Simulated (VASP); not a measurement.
A run of VASP 6.6.1 is set up as follows.

POSCAR

```
BW2
1.0
   -2.8371779300      2.8371779300      2.4243847400
    2.8371779300     -2.8371779300      2.4243847400
    2.8371779300      2.8371779300     -2.4243847400
B W
2 4
Direct
    0.2500000000      0.2500000000      0.0000000000
    0.7500000000      0.7500000000      0.0000000000
    0.6700771500      0.1700771500      0.8401543100
    0.1700771500      0.3299228500      0.5000000000
    0.3299228500      0.8299228500      0.1598456900
    0.8299228500      0.6700771500      0.5000000000
```

INCAR.step1

```
SYSTEM = BW2
ALGO = Normal
EDIFF = 1E-4
ENCUT = 520
GGA = PE
ISMEAR = -1
KPAR = 4
LASPH = .TRUE.
LCHARG = .FALSE.
LREAL = .FALSE.
LWAVE = .TRUE.
NELM = 60
PREC = Accurate
SIGMA = 0.1
```

The input INCAR.step2:

```
SYSTEM = BW2
ALGO = Normal
EDIFF = 1E-6
EDIFFG = -0.01
ENCUT = 520
IBRION = 2
ISIF = 2
ISMEAR = -1
ISTART = 1
KPAR = 4
LASPH = .TRUE.
LCHARG = .FALSE.
LMIXTAU = .TRUE.
LREAL = .FALSE.
LWAVE = .FALSE.
METAGGA = R2SCAN
NELM = 60
NSW = 50
PREC = Accurate
SIGMA = 0.1
```

Contents of KPOINTS:

```
k-points
0
G
  9 9 9
  0 0 0
```

Potentials or basis: VASP PAW PBE potentials, release 64 (B, W_sv).

Command:

```sh
$ cat potpaw_PBE.64/B/POTCAR potpaw_PBE.64/W_sv/POTCAR > POTCAR
$ cp INCAR.step1 INCAR
$ mpirun -np 4 vasp_std > vasp.out
$ cp INCAR.step2 INCAR
$ mpirun -np 4 vasp_std > vasp.out
```

Q: What does it give for the energy gained by relaxing?

A: 0.1 meV/atom.

Q: Estimate the band gap on the k mesh.

A: Zero (bands 31 and 32 overlap by 0.94 eV).

Forces in eV/Å, atoms in the order of the input:
```
B    0.000  0.000  0.000
B    0.000  0.000  0.000
W   -0.003 -0.003  0.000
W    0.003 -0.003  0.000
W    0.003  0.003  0.000
W   -0.003  0.003  0.000
```

Caveat: the PAW data sets were made with another functional, which shifts forces and pressure a little; spin-orbit coupling is left out, which moves the levels of the heavy elements.

Run time: the r2SCAN relaxation behind this (6 atoms in its input) took 4.2 min on 4 MPI ranks of AMD EPYC 9R45 (Zen 5). The host was shared with other jobs, which can slow a run.
